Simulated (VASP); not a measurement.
# Mg3Sc (Pm-3m) in VASP: single point with PBEsol

Aim: the single point of Mg3Sc with PBEsol.

All numbers are computed with VASP 6.6.1; they aren't measurements. Logs are shortened: lines on timing, memory, paths and dates and some standing lists are left out, and cuts for length are marked.

### 1 The cell of the first run

Symmetry: Pm-3m, No. 221, cubic system. Conventional cell: a = 4.513 Å, b = 4.513 Å, c = 4.513 Å, α = 90.00°, β = 90.00°, γ = 90.00°. Mg (site symmetry 4/mmm) has 8 Mg at 3.19 Å and 4 Sc at 3.19 Å within 4.2 Å. Sc (site symmetry m-3m) has 12 Mg at 3.19 Å within 4.2 Å.

### 2 Single point, PBEsol

Input file INCAR:

```
SYSTEM = Mg3Sc
ALGO = Normal
EDIFF = 1E-6
ENCUT = 520
GGA = PS
ISIF = 2
ISMEAR = -1
LASPH = .TRUE.
LCHARG = .TRUE.
LELF = .TRUE.
LREAL = .FALSE.
LVHAR = .TRUE.
LWAVE = .FALSE.
NBANDS = 16
NELM = 100
PREC = Accurate
SIGMA = 0.1
```

Input file KPOINTS:

```
k-points
0
G
  5 5 5
  0 0 0
```

Input file POSCAR:

```
Mg3Sc
1.0
    4.5131440000      0.0000000000      0.0000000000
    0.0000000000      4.5131440000      0.0000000000
    0.0000000000      0.0000000000      4.5131440000
Mg Sc
3 1
Direct
    0.5000000000      0.5000000000      0.0000000000
    0.5000000000      0.0000000000      0.5000000000
    0.0000000000      0.5000000000      0.5000000000
    0.0000000000      0.0000000000      0.0000000000
```

Potentials or basis: VASP PAW PBE potentials, release 64 (Mg, Sc_sv).

On the command line:

```sh
> cat potpaw_PBE.64/Mg/POTCAR potpaw_PBE.64/Sc_sv/POTCAR > POTCAR
> mpirun -np 1 vasp_std > vasp.out
```

OUTCAR:

```text
SYSTEM = Mg3Sc
   EDIFF = 1E-6
   ENCUT = 520
   GGA = PS
   ISIF = 2
   ISMEAR = -1
   LASPH = .TRUE.
   LREAL = .FALSE.
   NELM = 100
   PREC = Accurate

 ion  position               nearest neighbor table
   1  0.500  0.500  0.000-   2 3.19   3 3.19   4 3.19   2 3.19   3 3.19   2 3.19   4 3.19   2 3.19
                             3 3.19   4 3.19   3 3.19   4 3.19
   2  0.500  0.000  0.500-   1 3.19   3 3.19   4 3.19   1 3.19   4 3.19   1 3.19   3 3.19   1 3.19
                             3 3.19   4 3.19   4 3.19   3 3.19
   3  0.000  0.500  0.500-   1 3.19   2 3.19   4 3.19   1 3.19   4 3.19   2 3.19   4 3.19   4 3.19
                             1 3.19   2 3.19   1 3.19   2 3.19
   4  0.000  0.000  0.000-   1 3.19   2 3.19   3 3.19   2 3.19   3 3.19   1 3.19   3 3.19   3 3.19
                             1 3.19   2 3.19   2 3.19   1 3.19

  LATTYP: Found a simple cubic cell.
 ALAT       =     4.5131440000

  Lattice vectors:

 A1 = (   4.5131440000,   0.0000000000,   0.0000000000)
 A2 = (   0.0000000000,   4.5131440000,   0.0000000000)
 A3 = (   0.0000000000,   0.0000000000,   4.5131440000)

Analysis of symmetry for initial positions (statically):
=====================================================================
 Subroutine PRICEL returns:
 Original cell was already a primitive cell.

 Routine SETGRP: Setting up the symmetry group for a
 simple cubic supercell.

 Subroutine GETGRP returns: Found 48 space group operations
 (whereof 48 operations were pure point group operations)
 out of a pool of 48 trial point group operations.

The static configuration has the point symmetry O_h .

Analysis of symmetry for dynamics (positions and initial velocities):
=====================================================================
 Subroutine PRICEL returns:
 Original cell was already a primitive cell.

 Routine SETGRP: Setting up the symmetry group for a
 simple cubic supercell.

 Subroutine GETGRP returns: Found 48 space group operations
 (whereof 48 operations were pure point group operations)
 out of a pool of 48 trial point group operations.

The dynamic configuration has the point symmetry O_h .

 Subroutine INISYM returns: Found 48 space group operations
 (whereof 48 operations are pure point group operations),
 and found     1 'primitive' translations

----------------------------------------------------------------------------------------

                                     Primitive cell

  volume of cell :      91.9258

  direct lattice vectors                    reciprocal lattice vectors
     4.513144000  0.000000000  0.000000000     0.221575026  0.000000000  0.000000000
     0.000000000  4.513144000  0.000000000     0.000000000  0.221575026  0.000000000
     0.000000000  0.000000000  4.513144000     0.000000000  0.000000000  0.221575026

  length of vectors
     4.513144000  4.513144000  4.513144000     0.221575026  0.221575026  0.221575026

  position of ions in fractional coordinates (direct lattice)
     0.500000000  0.500000000  0.000000000
     0.500000000  0.000000000  0.500000000
     0.000000000  0.500000000  0.500000000
     0.000000000  0.000000000  0.000000000

  ion indices of the primitive-cell ions
   primitive index   ion index
                 1           1
                 2           2
                 3           3
                 4           4

----------------------------------------------------------------------------------------

 KPOINTS: k-points

Automatic generation of k-mesh.
 Grid dimensions read from file:
 generate k-points for:    5    5    5

 Generating k-lattice:

  Cartesian coordinates                     Fractional coordinates (reciprocal lattice)
     0.044315005  0.000000000  0.000000000     0.200000000  0.000000000  0.000000000
     0.000000000  0.044315005  0.000000000     0.000000000  0.200000000  0.000000000
     0.000000000  0.000000000  0.044315005     0.000000000  0.000000000  0.200000000

  Length of vectors
     0.044315005  0.044315005  0.044315005

  Shift w.r.t. Gamma in fractional coordinates (k-lattice)
     0.000000000  0.000000000  0.000000000

 Subroutine IBZKPT returns following result:
 ===========================================

 Found     10 irreducible k-points:

 Following reciprocal coordinates:
            Coordinates               Weight
  0.000000  0.000000  0.000000      1.000000
  0.200000  0.000000  0.000000      6.000000
  0.400000  0.000000  0.000000      6.000000
  0.200000  0.200000  0.000000     12.000000
  0.400000  0.200000  0.000000     24.000000
  0.400000  0.400000  0.000000     12.000000
  0.200000  0.200000  0.200000      8.000000
  0.400000  0.200000  0.200000     24.000000
  0.400000  0.400000  0.200000     24.000000
  0.400000  0.400000  0.400000      8.000000
   k-points           NKPTS =     10   k-points in BZ     NKDIM =     10   number of bands    NBANDS=     16
   number of dos      NEDOS =    301   number of ions     NIONS =      4
   total plane-waves  NPLWV =  46656
   dimension x,y,z NGX =    36 NGY =   36 NGZ =   36
   dimension x,y,z NGXF=    72 NGYF=   72 NGZF=   72
   ions per type =               3   1
   NGX,Y,Z   is equivalent  to a cutoff of  13.26, 13.26, 13.26 a.u.
   NGXF,Y,Z  is equivalent  to a cutoff of  26.52, 26.52, 26.52 a.u.
 SYSTEM =  Mg3Sc
   PREC   = accura    normal or accurate (medium, high low for compatibility)
   ISTART =      0    job   : 0-new  1-cont  2-samecut
   ICHARG =      2    charge: 1-file 2-atom 10-const
   ISPIN  =      1    spin polarized calculation?
   LNONCOLLINEAR =      F non collinear calculations
   LSORBIT =      F    spin-orbit coupling
   LASPH  =      T    aspherical Exc in radial PAW
   ENCUT  =  520.0 eV  38.22 Ry    6.18 a.u.   8.39  8.39  8.39*2*pi/ulx,y,z
   NELM   =    100;   NELMIN=  2; NELMDL= -5     # of ELM steps
   EDIFF  = 0.1E-05   stopping-criterion for ELM
   LREAL  =      F    real-space projection
   EDIFFG = 0.1E-04   stopping-criterion for IOM
   NSW    =      0    number of steps for IOM
   IBRION =     -1    ionic relax: 0-MD 1-quasi-New 2-CG
   NFREE  =      0    steps in history (QN), initial steepest desc. (CG)
   ISIF   =      2    stress and relaxation
   ISYM   =      2    0-nonsym 1-usesym 2-fastsym
   POTIM  = 0.5000    time-step for ionic-motion
   TEBEG  =    0.0;   TEEND  =   0.0 temperature during run
   PSTRESS=    0.0 pullay stress
   NELECT =      17.0000    total number of electrons
   NUPDOWN=      -1.0000    fix difference up-down
   EMIN   =  10.00;   EMAX   =-10.00  energy-range for DOS
   EFERMI =   0.00;   METHOD = LEGACY
   ISMEAR =    -1;   SIGMA  =   0.10  broadening in eV -4-tet -1-fermi 0-gaus
   EFERMI_NEDOS =   21; number of points for ismear=-14 and -15
   IALGO  =     38    algorithm
   IMIX   =      4    mixing-type and parameters
     AMIX     =   0.40;   BMIX     =  1.00
     AMIX_MAG =   1.60;   BMIX_MAG =  1.00
  volume/ion in A,a.u.               =      22.98       155.09
  Fermi-wavevector in a.u.,A,eV,Ry     =   0.932707  1.762561 11.836287  0.869943
  Thomas-Fermi vector in A             =   2.059333
   LORBIT       =      0    0 simple, 1 ext, 2 COOP (PROOUT), +10 PAW based schemes
   GGA     = PS    functional components
   LHFCALC =     F    Hartree Fock is set to
   AEXX    =    0.0000 exact exchange contribution
   IVDW    =     0    specifies the selected vdW correction
   LEPSILON=     F    determine dielectric tensor
   LRPA    =     F    only Hartree local field effects (RPA)
 non-spin polarized calculation
  energy-cutoff  :      520.00
  volume of cell :       91.93
 maximum number of plane-waves:      2517
 NGX is ok and might be reduce to    36
   NGX = 17   NGY = 17   NGZ = 17

 number of electron      17.0000004 magnetization

 Free energy of the ion-electron system (eV)
  ---------------------------------------------------
  ext. energy  EPLUGINS =         0.00000000
  ---------------------------------------------------
  free energy    TOTEN  =       -11.97037948 eV

  energy without entropy =      -11.86441720  energy(sigma->0) =      -11.91739834

 E-fermi :   2.7941     XC(G=0):  -8.9766

 val. band max:        2.7815933317   @ k =   0.2000   0.2000   0.0000
 cond. band min:       2.8537598958   @ k =   0.4000   0.0000   0.0000
 fundamental gap:      0.0721665641
 Fermi energy:         2.7940798392

 k-point     1 :       0.0000    0.0000    0.0000
  band No.  band energies     occupation
      1     -46.8087      2.00000
      2     -25.5287      2.00000
      3     -25.5287      2.00000
      4     -25.5287      2.00000
      5      -3.6330      2.00000
      6       2.0881      1.99828
[... 8 lines left out ...]
     15       7.6686      0.00000
     16       7.6686      0.00000

 k-point     2 :       0.2000    0.0000    0.0000
  band No.  band energies     occupation
      1     -46.8086      2.00000
      2     -25.5311      2.00000
      3     -25.5285      2.00000
      4     -25.5285      2.00000
      5      -3.3259      2.00000
      6       0.8310      2.00000
[... 8 lines left out ...]
     15       7.3025      0.00000
     16       8.3836      0.00000

 k-point     3 :       0.4000    0.0000    0.0000
  band No.  band energies     occupation
      1     -46.8085      2.00000
      2     -25.5351      2.00000
      3     -25.5282      2.00000
      4     -25.5282      2.00000
      5      -2.4286      2.00000
      6      -0.9731      2.00000
[... 8 lines left out ...]
     15       6.5815      0.00000
     16       7.2343      0.00000

 k-point     4 :       0.2000    0.2000    0.0000
  band No.  band energies     occupation
      1     -46.8085      2.00000
      2     -25.5310      2.00000
      3     -25.5308      2.00000
      4     -25.5283      2.00000
      5      -3.0232      2.00000
      6       1.0067      2.00000
[... 8 lines left out ...]
     15       7.0250      0.00000
     16       8.4667      0.00000

 k-point     5 :       0.4000    0.2000    0.0000
  band No.  band energies     occupation
      1     -46.8084      2.00000
      2     -25.5348      2.00000
      3     -25.5306      2.00000
      4     -25.5281      2.00000
      5      -2.1418      2.00000
      6      -0.6975      2.00000
[... 8 lines left out ...]
     15       6.7120      0.00000
     16       7.0727      0.00000

 k-point     6 :       0.4000    0.4000    0.0000
  band No.  band energies     occupation
      1     -46.8083      2.00000
      2     -25.5344      2.00000
      3     -25.5343      2.00000
      4     -25.5279      2.00000
      5      -1.3230      2.00000
      6       0.0072      2.00000
[... 8 lines left out ...]
     15       7.1104      0.00000
     16       7.3361      0.00000

 k-point     7 :       0.2000    0.2000    0.2000
  band No.  band energies     occupation
      1     -46.8085      2.00000
      2     -25.5309      2.00000
      3     -25.5306      2.00000
      4     -25.5306      2.00000
      5      -2.7250      2.00000
      6       1.1971      2.00000
[... 8 lines left out ...]
     15       7.4765      0.00000
     16       7.4765      0.00000

 k-point     8 :       0.4000    0.2000    0.2000
  band No.  band energies     occupation
      1     -46.8083      2.00000
      2     -25.5345      2.00000
      3     -25.5305      2.00000
      4     -25.5303      2.00000
      5      -1.8598      2.00000
      6      -0.4256      2.00000
[... 8 lines left out ...]
     15       6.4245      0.00000
     16       7.5662      0.00000

 k-point     9 :       0.4000    0.4000    0.2000
  band No.  band energies     occupation
      1     -46.8082      2.00000
      2     -25.5341      2.00000
      3     -25.5341      2.00000
      4     -25.5301      2.00000
      5      -1.0546      2.00000
      6       0.3016      2.00000
[... 8 lines left out ...]
     15       6.3440      0.00000
     16       6.9547      0.00000

 k-point    10 :       0.4000    0.4000    0.4000
  band No.  band energies     occupation
      1     -46.8081      2.00000
      2     -25.5338      2.00000
      3     -25.5337      2.00000
      4     -25.5337      2.00000
      5      -0.2913      2.00000
      6       0.8789      2.00000
[... 8 lines left out ...]
     15       6.3639      0.00000
     16       6.3639      0.00000

------------------------ aborting loop because EDIFF is reached ----------------------------------------

  FORCE on cell =-STRESS in cart. coord.  units (eV):
  Direction    XX          YY          ZZ          XY          YZ          ZX
  --------------------------------------------------------------------------------------
  -------------------------------------------------------------------------------------
  Total       -0.5655340     -0.5655340     -0.5655340      0.0000000     -0.0000000     -0.0000000
  in kB       -9.8567037     -9.8567037     -9.8567037      0.0000000     -0.0000000     -0.0000000
  external PRESSURE =      -9.8567037 kB  Pullay stress =       0.0000000 kB

 VOLUME and BASIS-vectors are now :
 -----------------------------------------------------------------------------
  energy-cutoff  :      520.00
  volume of cell :       91.93
      direct lattice vectors                 reciprocal lattice vectors
     4.513144000  0.000000000  0.000000000     0.221575026  0.000000000  0.000000000
     0.000000000  4.513144000  0.000000000     0.000000000  0.221575026  0.000000000
     0.000000000  0.000000000  4.513144000     0.000000000  0.000000000  0.221575026

 POSITION                                       TOTAL-FORCE (eV/Angst)
 -----------------------------------------------------------------------------------
      2.25657      2.25657      0.00000         0.000000      0.000000      0.000000
      2.25657      0.00000      2.25657         0.000000      0.000000      0.000000
      0.00000      2.25657      2.25657         0.000000      0.000000      0.000000
      0.00000      0.00000      0.00000         0.000000      0.000000      0.000000
 -----------------------------------------------------------------------------------
    total drift:                                0.000000     -0.000000     -0.000000

  FREE ENERGIE OF THE ION-ELECTRON SYSTEM (eV)
  ---------------------------------------------------
  free  energy   TOTEN  =       -11.9703794793 eV

  energy  without entropy=      -11.8644171981  energy(sigma->0) =      -11.91739834
```

Wall time 34 s (1 thread of Intel Xeon Platinum 8259CL at 2.50GHz (Skylake/Cascade Lake), shared host); peak memory 0.2 GiB.

Results:

* Free energy: -11.9704 eV
* Pressure: -1.0 GPa

Caveat: the PAW data sets were made with another functional, which shifts forces and pressure a little.
